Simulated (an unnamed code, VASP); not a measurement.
## In4Te3 (Pnnm) in two plane-wave programs

Wanted: the spread between two codes on one cell, functional and k mesh. Of the first pair: The structure shown is the start of the unnamed-code relaxation below; VASP solves that cell, so the two are compared at the walk's first step.

Method: plane waves, with VASP 6.6.1 beside it; PBEsol, in the unnamed code.

## (1) Set-up

It takes space group Pnnm (No. 58, orthorhombic). Conventional cell: a = 12.974 Å, b = 16.009 Å, c = 4.473 Å, α = 90.00°, β = 90.00°, γ = 90.00°. Nearest to In lie 1 In at 2.83 Å and 3 Te at 2.85 to 2.92 Å. In has 2 In at 2.80 to 2.83 Å and 4 Te at 3.03 to 3.68 Å nearest. Nearest to In lie 5 Te at 3.17 to 3.56 Å. In has 1 In at 2.80 Å and 3 Te at 2.86 to 2.91 Å nearest. Te has 5 In at 2.86 to 3.68 Å nearest. Nearest to Te lie 5 In at 2.85 to 3.33 Å. Farther neighbours and most contacts between anions are not listed.

## (2) the unnamed code: relaxation, PBEsol

The unnamed code runs on its default PAW (the set named soft_2) files.

The two programs are compared at the cell with which this relaxation starts, whose forces are those of its first step.

input.yaml

```yaml
crystal:
  lattice:
    - [12.9743431, 0.0, 0.0]
    - [0.0, 16.0088452, 0.0]
    - [0.0, 0.0, 4.4725273]
  atoms:
    - { symbol: In, position: [0.65408395, 0.2850281, 0.0] }
    - { symbol: In, position: [0.34591605, 0.7149719, 0.0] }
    - { symbol: In, position: [0.47308402, 0.18641266, 0.0] }
    - { symbol: In, position: [0.60808755, 0.57216913, 0.0] }
    - { symbol: In, position: [0.15408395, 0.2149719, 0.5] }
    - { symbol: In, position: [0.89191245, 0.07216913, 0.5] }
    - { symbol: In, position: [0.35436309, 0.04016753, 0.0] }
    - { symbol: In, position: [0.84591605, 0.7850281, 0.5] }
    - { symbol: In, position: [0.14563691, 0.54016753, 0.5] }
    - { symbol: In, position: [0.52691598, 0.81358734, 0.0] }
    - { symbol: In, position: [0.85436309, 0.45983247, 0.5] }
    - { symbol: In, position: [0.64563691, 0.95983247, 0.0] }
    - { symbol: In, position: [0.10808755, 0.92783087, 0.5] }
    - { symbol: In, position: [0.97308402, 0.31358734, 0.5] }
    - { symbol: In, position: [0.02691598, 0.68641266, 0.5] }
    - { symbol: In, position: [0.39191245, 0.42783087, 0.0] }
    - { symbol: Te, position: [0.35208128, 0.92873266, 0.5] }
    - { symbol: Te, position: [0.86086126, 0.22457512, 0.0] }
    - { symbol: Te, position: [0.85208128, 0.57126734, 0.0] }
    - { symbol: Te, position: [0.14198965, 0.09857517, 0.0] }
    - { symbol: Te, position: [0.13913874, 0.77542488, 0.0] }
    - { symbol: Te, position: [0.64791872, 0.07126734, 0.5] }
    - { symbol: Te, position: [0.36086126, 0.27542488, 0.5] }
    - { symbol: Te, position: [0.64198965, 0.40142483, 0.5] }
    - { symbol: Te, position: [0.85801035, 0.90142483, 0.0] }
    - { symbol: Te, position: [0.14791872, 0.42873266, 0.0] }
    - { symbol: Te, position: [0.35801035, 0.59857517, 0.5] }
    - { symbol: Te, position: [0.63913874, 0.72457512, 0.5] }
basis:
  ecutwfc: 420
  xc_grid: 2
hamiltonian:
  xc: pbesol
kpoints:
  mp_grid: { grid: [3, 3, 9] }
scf:
  occupations: { method: fermi_dirac, width: 0.05 }
  max_iter: 150
output:
  forces: true
  stress: true
relax:
  f_tol: 0.01
  max_steps: 60
  cell: {}
checkpoint:
  write: "../pbesol.run"
  compress: false
  write_wavefunctions: false
  write_every: 100000
```

Started as:

```sh
> dft run input.yaml --threads 4 --pin off --max-ram 5652MiB --backend cpu --events-out ev --progress --plain --runs-dir out
```

Numbers of over 12 decimals in the logs are rounded to 6 here.

What it wrote:

```text
Engine: dft, aarch64-unknown-linux-gnu
Pseudopotentials: kind: paw
Pseudopotential: In, paw, valence charge 13, recommended cutoff 420 eV (normal), In.paw
Pseudopotential: Te, paw, valence charge 16, recommended cutoff 420 eV (normal), Te.paw
Functional definition: PBEsol
  exchange = pbesol_x
  correlation = pbesol_c
Crystal: 28 atoms, lattice volume = 928.963 Å³
Basis set: ecut = 420 eV, 18185 PW (Γ), exchange–correlation on 180×216×60 points (8 copies of the dense FFT grid, shifted against one another)
Bands: 240, of which v1, the nominal top of the filled ones, is band 200 counted from 1 (199 counted from 0)
Symmetry: 8 space group operations
Space group: Pnnm (ITA 58), of the structure as read, at distance tolerance 9.8e-5 Å
k-points: 20 of 81
Non-local potential: In, projectors of the file, l = 0: 2, l = 1: 2, l = 2: 2, l = 3: 2
Non-local potential: Te, projectors of the file, l = 0: 2, l = 1: 2, l = 2: 2, l = 3: 2
PAW form: soft (Blöchl's): semilocal exchange-correlation on the pseudo side does not see the compensation charge
PAW frozen core: In, regenerated for the run's functional, and the local potential with it (the file was generated under x = pbe(κ = 0.804, μ = 0.219515), c = pbe(β = 0.066725))
PAW frozen core: Te, regenerated for the run's functional, and the local potential with it (the file was generated under x = pbe(κ = 0.804, μ = 0.219515), c = pbe(β = 0.066725))
PAW one-centre angular grid: In, 590 points (default); XC on 64 Gauss nodes
PAW one-centre angular grid: Te, 590 points (default); XC on 64 Gauss nodes
Initial density: superposition of atomic densities (neutral atoms: chi_scale 0, normalization atom), corrected by the library's trained network
Initial wavefunctions: pseudopotential atomic-orbital guess
Functional: x = pbesol(κ = 0.804, μ = 0.123457), c = pbesol(β = 0.046)
SCF iter   1: F=—  HF=-171231.389981 eV  |F-HF|=—  |Δ(HF+E_count)|=         —  Δρ=3.26e-3  dr2=1.54e-1  ethr=1.77e-3  ⟨swp⟩=6.0  Hψ=19146  notcnv=0  defer=201
preconditioner: auto → Resta (q_TF=auto, 2.371 Å⁻¹)  ε∞=3.4  [insulator: Δε(μ)=0.180 eV  Ē_g=13.152 eV  σ=0.050 eV  W_gap=0.70  n_scr=206 (ndim 8)  ℏωp=20.4 eV  f_vac=0.019  D(μ)=0.22/eV (n_scr^D=0)  ε∞_Penn≈3.4]
SCF iter   2: F=—  HF=-171231.338780 eV  |F-HF|=—  |Δ(HF+E_count)|=   5.12e-2  Δρ=1.28e-3  dr2=2.16e-2  ethr=3.84e-5  ⟨swp⟩=3.0  Hψ=8504  notcnv=0  defer=519
SCF iter   3: F=—  HF=-171231.335108 eV  |F-HF|=—  |Δ(HF+E_count)|=   3.67e-3  Δρ=3.61e-4  dr2=2.01e-3  ethr=5.40e-6  ⟨swp⟩=3.0  Hψ=8476  notcnv=0  defer=519
SCF iter   4: F=—  HF=-171231.335265 eV  |F-HF|=—  |Δ(HF+E_count)|=   1.57e-4  Δρ=1.58e-4  dr2=4.57e-4  ethr=5.03e-7  ⟨swp⟩=2.2  Hψ=5903  notcnv=0  defer=519
SCF iter   5: F=—  HF=-171231.335348 eV  |F-HF|=—  |Δ(HF+E_count)|=   8.27e-5  Δρ=4.02e-5  dr2=2.69e-5  ethr=1.14e-7  ⟨swp⟩=2.0  Hψ=5168  notcnv=0  defer=519
SCF iter   6: F=—  HF=-171231.335367 eV  |F-HF|=—  |Δ(HF+E_count)|=   1.89e-5  Δρ=1.55e-5  dr2=3.96e-6  ethr=6.72e-9  ⟨swp⟩=2.0  Hψ=8194  notcnv=0  defer=519
SCF iter   7: F=—  HF=-171231.335369 eV  |F-HF|=—  |Δ(HF+E_count)|=   1.89e-6  Δρ=4.55e-6  dr2=2.60e-7  ethr=9.89e-10  ⟨swp⟩=2.0  Hψ=5236  notcnv=0  defer=519
SCF iter   8: F=-171231.335369 eV  HF=-171231.335369 eV  |F-HF|=2.31e-8  |Δ(HF+E_count)|=   1.90e-7  Δρ=1.43e-6  dr2=4.88e-8  ethr=2.50e-11  ⟨swp⟩=4.2  Hψ=15662  notcnv=0
SCF 1 converged in 8 iterations: F = -171231.335369 eV  dr2 = 4.88e-8
  greatest PAW one-centre occupation: 0.998 electrons in one spin orbital (limit 2), on the Te atom at site 25 (counted from 0), in its partial waves of l = 2
relax step   1: F+E_penalty+E_count = -171231.33536890 eV  Δ(F+E_penalty+E_count) = +0.000e0 eV  max|allowed force component| = 7.476e-2 eV/Å  Δτ_max = 0.0000 Å  P = -1.362 GPa  Ω = 928.963 Å³  (8 SCF iters, dr2 threshold 1.00e-7 eV, accepted)
[...]
relax step   7: F+E_penalty+E_count = -171231.67264639 eV  Δ(F+E_penalty+E_count) = -2.980e-4 eV  max|allowed force component| = 1.933e-3 eV/Å  Δτ_max = 0.0046 Å  P = +0.002 GPa  Ω = 871.836 Å³  energy of the carried Pulay correction = +1.107e-2 eV  (6 SCF iters, dr2 threshold 8.84e-9 eV, accepted)
[...]
relax step   8: F+E_penalty+E_count = -171231.66219378 eV  Δ(F+E_penalty+E_count) = +1.045e-2 eV  max|allowed force component| = 1.954e-3 eV/Å  Δτ_max = 0.0000 Å  P = -0.002 GPa  Ω = 871.836 Å³  stress off target by 8.05e-3 GPa  SCF on the basis re-selected at this cell (its energy is not comparable with the rows above)  (6 SCF iters)
basis re-selected at this cell: Δ(F+E_penalty+E_count) = +1.045e-2 eV, ΔP = -0.004 GPa vs the last step (what re-selecting the basis moved, of the pressure what is left beyond the Pulay correction that the steps carried, after the strain that the cell walked since its last selection, with what the two solves' SCF thresholds leave and, on support functions, any second-order correction that the steps lacked; it is no m [...]
SCF converged after 6 iterations
Free energy (F): -171231.662194 eV
Harris-Foulkes:  -171231.662194 eV  (|F-HF|=0.00e0)
Internal energy: -171231.658737 eV  (E = F + TS)
E sigma→0 (E₀):  -171231.660466 eV
Entropy (-TS):   -0.003456 eV (-0.123 meV/atom)
Fermi energy:    8.599553 eV
--- Per-component energies (eV) ---
  E_band       = -3872.855858
  E_kinetic    = 6042.977448
  E_local      = -34662.537820  (includes V_loc(G=0)·N_el)
  E_nonlocal   = 2192.564816
  E_hartree    = 17385.470076
  E_xc         = -4901.958653
  E_vxc        = -2853.244435  (∫ρ·V_xc dr)
  E_paw        = -120333.397796  (= ΣΔE_a)
  E_vpaw       = -9363.554002  (= ΣTr[D̂ρ^β])
  E_aug_tail   = -0.001907  (compensation charges beyond the density's cutoff)
  E_ewald      = -36963.047123
  E_core_change = 8.272222  (= ΣΔE_core)
  E_smearing   = -0.003456  (= −TS)
  E_closure    = 0.000000  (closes the sum)
  Σ components = -171231.662194   (vs F -171231.662194, Δ=0.00e0)
--- Forces (eV/Å), atoms counted from 1 ---
  atom   1  In    -0.00085251    -0.00019220     0.00000000
  atom   2  In     0.00085251     0.00019220    -0.00000000
  atom   3  In    -0.00036272     0.00019639     0.00000000
  atom   4  In     0.00019706    -0.00038189     0.00000000
  atom   5  In    -0.00085251     0.00019220     0.00000000
  atom   6  In    -0.00019706    -0.00038189     0.00000000
  atom   7  In     0.00022592    -0.00053174    -0.00000000
  atom   8  In     0.00085251    -0.00019220    -0.00000000
  atom   9  In    -0.00022592    -0.00053174    -0.00000000
  atom  10  In     0.00036272    -0.00019639    -0.00000000
  atom  11  In     0.00022592     0.00053174     0.00000000
  atom  12  In    -0.00022592     0.00053174     0.00000000
  atom  13  In     0.00019706     0.00038189    -0.00000000
  atom  14  In    -0.00036272    -0.00019639    -0.00000000
  atom  15  In     0.00036272     0.00019639     0.00000000
  atom  16  In    -0.00019706     0.00038189    -0.00000000
  atom  17  Te     0.00140688    -0.00051155     0.00000000
  atom  18  Te     0.00195397     0.00074585     0.00000000
  atom  19  Te     0.00140688     0.00051155     0.00000000
  atom  20  Te    -0.00156522     0.00079074    -0.00000000
  atom  21  Te    -0.00195397    -0.00074585    -0.00000000
  atom  22  Te    -0.00140688     0.00051155    -0.00000000
  atom  23  Te     0.00195397    -0.00074585     0.00000000
  atom  24  Te    -0.00156522    -0.00079074    -0.00000000
  atom  25  Te     0.00156522    -0.00079074     0.00000000
  atom  26  Te    -0.00140688    -0.00051155    -0.00000000
  atom  27  Te     0.00156522     0.00079074     0.00000000
  atom  28  Te    -0.00195397     0.00074585    -0.00000000
  max |Σ_I F_I| component: 8.67e-19 eV/Å
--- Stress (GPa, compression-positive) ---
        0.004720       0.000000       0.000000
        0.000000      -0.008052      -0.000000
        0.000000      -0.000000      -0.002770
  P = ⅓ Tr σ = -0.0020 GPa (-0.020 kbar)
--- Relaxed structure (7 steps of the walk, 7 accepted, 1 SCFs on fresh bases) ---
  F+E_penalty+E_count = -171231.66219378 eV   max|allowed force component| = 1.954e-3 eV/Å   (the final SCF, on the basis selected at the relaxed cell)
  cell:  # Å, volume = 871.8363 Å³
    - [12.695772, 0, 0]
    - [0, 15.377216, 0]
    - [0, 0, 4.465788]
  atoms:
    - { symbol: In, position: [0.656892, 0.287317, 0.0] }
    - { symbol: In, position: [0.343108, 0.712683, 0] }
    - { symbol: In, position: [0.476067, 0.182346, 0] }
    - { symbol: In, position: [0.603436, 0.572140, 0] }
    - { symbol: In, position: [0.156892, 0.212683, 0.5] }
    - { symbol: In, position: [0.896564, 0.072140, 0.5] }
    - { symbol: In, position: [0.352906, 0.032406, 0.0] }
    - { symbol: In, position: [0.843108, 0.787317, 0.5] }
    - { symbol: In, position: [0.147094, 0.532406, 0.5] }
    - { symbol: In, position: [0.523933, 0.817654, 0] }
    - { symbol: In, position: [0.852906, 0.467594, 0.5] }
    - { symbol: In, position: [0.647094, 0.967594, 0] }
    - { symbol: In, position: [0.103436, 0.927860, 0.5] }
    - { symbol: In, position: [0.976067, 0.317654, 0.5] }
    - { symbol: In, position: [0.023933, 0.682346, 0.5] }
    - { symbol: In, position: [0.396564, 0.427860, 0] }
    - { symbol: Te, position: [0.352255, 0.916752, 0.5] }
    - { symbol: Te, position: [0.866071, 0.224326, 0.0] }
    - { symbol: Te, position: [0.852255, 0.583248, 0.0] }
    - { symbol: Te, position: [0.136296, 0.092090, 0] }
    - { symbol: Te, position: [0.133929, 0.775674, 0] }
    - { symbol: Te, position: [0.647745, 0.083248, 0.5] }
    - { symbol: Te, position: [0.366071, 0.275674, 0.5] }
    - { symbol: Te, position: [0.636296, 0.407910, 0.5] }
    - { symbol: Te, position: [0.863704, 0.907910, 0] }
    - { symbol: Te, position: [0.147745, 0.416752, 0] }
    - { symbol: Te, position: [0.363704, 0.592090, 0.5] }
    - { symbol: Te, position: [0.633929, 0.724326, 0.5] }
```

Wall time 12 min (4 threads of Arm Neoverse V2, shared host).

(Part 1 of 3 ends here.)

[Lines on the potential files, build, host, timing and source positions are cut from VASP's logs without a mark.]

[Logs are printed without paths, hosts, clocks, repeated set-up lines and the standing remarks that a program may print on its own settings, such as how far it seeks lower states.]

[Hosts, paths, dates, database ids (printed as entryN), source tags and the programs' standing remarks are cut or masked in the printed files.]

[VASP runs that did not converge can be left out without a line of their own.]
